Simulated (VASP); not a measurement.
# Gap, carriers and strain in BeSe, part 3 of 3

Aim: the gap of BeSe, the masses at its band edges and their response to strain. The start is a cell from a database of measured crystal structures.

VASP 6.6.1, plane waves and PAW; the level of theory is named at each step.

So far. Step 12 (Bands of the strained cell, strain hydrostatic 0.5 %): On this path the gap is indirect, 2.41 eV, with the valence top at Γ and the conduction bottom at X. The least direct gap is 4.40 eV. Step 14 (Bands of the strained cell, strain along x -0.5 %): The run ends at a pressure of 1.27 GPa.

The database entry behind the starting cell differs from later determinations by our own check (about 1.3 % short), so it need not match the best structure at ambient conditions.

### Step 18. Orbitals for bands with HSE06

This step: PBE; plane waves and PAW (Be, Se) (VASP 6.6.1).

The hybrid starts from PBE orbitals, which saves many expensive cycles.

The input, INCAR:

```
SYSTEM = BeSe
PREC = Accurate
ENCUT = 400
EDIFF = 1E-05
NELM = 100
ISMEAR = 0
SIGMA = 0.02
LREAL = .FALSE.
ALGO = Normal
GGA = PE
NBANDS = 10
LORBIT = 11
LWAVE = .TRUE.
LCHARG = .FALSE.
KPAR = 4
```

The input, POSCAR:

```
BeSe
1.0
    0.0000000000      2.5350000000      2.5350000000
    2.5350000000      0.0000000000      2.5350000000
    2.5350000000      2.5350000000      0.0000000000
Be Se
1 1
Direct
    0.0000000000      0.0000000000      0.0000000000
    0.2500000000      0.2500000000      0.2500000000
```

The input, KPOINTS:

```
Automatic mesh
0
Gamma
6 6 6
0 0 0
```

Potentials, in the order of the species: Be and Se (LDA family, release 64).

Run with:

```console
$ mpirun -np 4 vasp_std
```

It took 2.2 s on 4 MPI ranks of Intel Xeon 6975P-C (Granite Rapids), shared host; peak memory 0.48 GiB; 4 s of CPU time.

The PAW data sets were made with LDA, a small mismatch for this functional.

A gap read on the k-mesh alone can miss the band edges.

Numbers from this step:

* electronic steps: 11
* bands: 10
* irreducible k points: 16
* symmetry operations: 24
* free energy (TOTEN): -8.799 eV
* Fermi energy: 4.102 eV
* pressure: 5.296 GPa
* gap on the k-mesh: 2.529 eV
* least direct gap on the k-mesh: 4.678 eV

At this level the gap is 2.53 eV on the k-mesh of the self-consistent run, which can miss the band edges.

### Step 19. Bands with HSE06

This step: HSE06; plane waves and PAW (Be, Se) (VASP 6.6.1).

A quarter of screened exact exchange corrects much of the semilocal gap error; its cost forces a coarser mesh.

The input, INCAR:

```
SYSTEM = BeSe
PREC = Accurate
ENCUT = 400
EDIFF = 1E-06
NELM = 100
ISMEAR = 0
SIGMA = 0.02
LREAL = .FALSE.
ALGO = Normal
LHFCALC = .TRUE.
AEXX = 0.25
GGA = PE
HFSCREEN = 0.2
LASPH = .TRUE.
NBANDS = 10
PRECFOCK = Fast
LORBIT = 11
LWAVE = .FALSE.
LCHARG = .FALSE.
KPAR = 4
ISIF = 2
```

POSCAR is that of step 18.

KPOINTS is that of step 18.

The input, KPOINTS_OPT:

```
Line mode
8
Line-mode
Reciprocal
  0.00000000   0.00000000   0.00000000 GAMMA
  0.50000000   0.00000000   0.50000000 X

  0.50000000   0.00000000   0.50000000 X
  0.50000000   0.25000000   0.75000000 W

  0.50000000   0.25000000   0.75000000 W
  0.37500000   0.37500000   0.75000000 K

  0.37500000   0.37500000   0.75000000 K
  0.00000000   0.00000000   0.00000000 GAMMA

  0.00000000   0.00000000   0.00000000 GAMMA
  0.50000000   0.50000000   0.50000000 L

  0.50000000   0.50000000   0.50000000 L
  0.62500000   0.25000000   0.62500000 U

  0.62500000   0.25000000   0.62500000 U
  0.50000000   0.25000000   0.75000000 W

  0.50000000   0.25000000   0.75000000 W
  0.50000000   0.50000000   0.50000000 L

  0.50000000   0.50000000   0.50000000 L
  0.37500000   0.37500000   0.75000000 K

  0.62500000   0.25000000   0.62500000 U
  0.50000000   0.00000000   0.50000000 X
```

The WAVECAR or CHGCAR of an earlier step is read.

Run with:

```console
$ mpirun -np 4 vasp_std
```

The job ended after 2.6 min (4 MPI ranks; peak memory 0.98 GiB).

This step gave:

* electronic steps: 9
* free energy (TOTEN): -10.09 eV
* Fermi energy: 3.506 eV
* pressure: 3.525 GPa
* least gap on mesh and path: 3.402 eV
* least direct gap on mesh and path: 5.811 eV

The electronic bands at the labelled points (eV, zero at the valence-band top; v1 is the highest filled band, c1 the lowest empty one):

```csv
point,v3,v2,v1,c1,c2,c3,c4
Γ,0.00,0.00,0.00,5.81,6.10,6.10,6.10
0.57 of the way,-3.84,-2.17,-2.17,4.44,6.43,10.19,10.19
X,-5.84,-3.04,-3.04,3.40,5.11,13.68,13.68
0.43 of the way,-5.64,-3.47,-3.35,4.39,5.97,12.17,12.61
W,-5.06,-4.37,-3.76,7.18,8.51,8.57,9.53
0.43 of the way,-5.21,-4.47,-3.25,5.92,8.16,9.67,10.54
K,-5.34,-4.60,-2.54,4.64,8.01,11.35,11.84
0.43 of the way,-4.60,-2.98,-0.95,6.49,7.80,8.19,9.40
Γ,0.00,0.00,0.00,5.81,6.10,6.10,6.10
0.43 of the way,-3.16,-0.57,-0.57,5.72,6.95,6.95,9.28
L,-6.56,-1.23,-1.23,5.53,7.08,7.08,11.35
0.57 of the way,-6.00,-3.34,-1.91,5.50,8.65,9.00,10.74
U,-5.34,-4.60,-2.54,4.64,8.01,11.35,11.84
0.43 of the way,-5.26,-4.52,-2.98,5.41,8.10,10.17,11.00
W,-5.06,-4.37,-3.76,7.18,8.51,8.57,9.53
0.43 of the way,-5.82,-3.59,-2.38,6.60,7.08,10.39,11.06
L,-6.56,-1.23,-1.23,5.53,7.08,7.08,11.35
0.43 of the way,-6.24,-2.62,-1.66,5.84,7.69,8.22,11.45
K,-5.34,-4.60,-2.54,4.64,8.01,11.35,11.84
jump to U,-5.34,-4.60,-2.54,4.64,8.01,11.35,11.84
0.43 of the way,-5.66,-3.79,-2.87,4.04,6.05,12.70,12.90
X,-5.84,-3.04,-3.04,3.40,5.11,13.68,13.68
```

Of the projections kept (Be, Se), the largest for each band there; the rest of the weight can lie on other orbitals:

```csv
point,v3,v2,v1,c1,c2,c3,c4
Γ,Se 0.89,Se 0.89,Se 0.89,Se 0.63,Be 0.71,Be 0.71,Be 0.71
X,Se 0.65,Se 0.74,Se 0.74,Se 0.51,Be 0.59,Be 0.59,Be 0.59
W,Se 0.61,Se 0.79,Se 0.71,Se 0.94,Be 0.60,Be 0.69,Se 0.56
K,Se 0.63,Se 0.74,Se 0.76,Be 0.51,Se 0.55,Be 0.54,Be 0.62
Γ,Se 0.89,Se 0.89,Se 0.89,Se 0.63,Be 0.71,Be 0.71,Be 0.71
L,Se 0.65,Se 0.80,Se 0.80,Be 0.56,Be 0.57,Be 0.57,Se 0.54
```

At this level the gap is 3.40 eV. At 3.5 GPa the cell is away from the equilibrium volume of this level: left free, it would expand.

### Step 20. What came out

| Quantity | Value |
| --- | --- |
| gap, LDA | 2.38 eV |
| gap with spin-orbit coupling | 2.23 eV |
| gap, HSE06 without spin-orbit coupling | 3.40 eV |
| electron masses, over edge bands and x, y, z, with spin-orbit coupling | 0.26 to 0.83 electron masses |
| hole masses, over edge bands and x, y, z, with spin-orbit coupling | 0.27 to 0.42 electron masses |
| mean electronic dielectric constant | 6.13 |

**Reading.** In this F-43m structure, which need not be the stable phase, the LDA gap is 2.38 eV and indirect; the smallest direct gap is 4.52 eV. Spin-orbit coupling changes the gap by -0.15 eV. HSE06, on a coarser mesh, gives 3.40 eV, 1.03 eV more. The two step lengths give masses within 1 % of each other, so the edges are near parabolic along x, y and z; other directions were not tested. The strain series leaves spin-orbit coupling out, which changes how the degenerate top splits under uniaxial strain, so those slopes would differ with it. Stretching all axes by 0.5 % moves the gap by +33 meV. Where a small direct gap sets a mass, a semilocal functional that makes the gap too small makes the mass too light; phonons, excitons and temperature are left out.

[Lines on the potential files, build, host, timing and source positions are cut from VASP's logs without a mark.]

[Logs are printed without paths, hosts, clocks, repeated set-up lines and the standing remarks that a program may print on its own settings, such as how far it seeks lower states.]

[Hosts, paths, dates, database ids (printed as entryN), source tags and the programs' standing remarks are cut or masked in the printed files.]

[In band tables of VASP the shares of atoms and orbitals are scaled to a sum of 1 inside the atoms' spheres.]
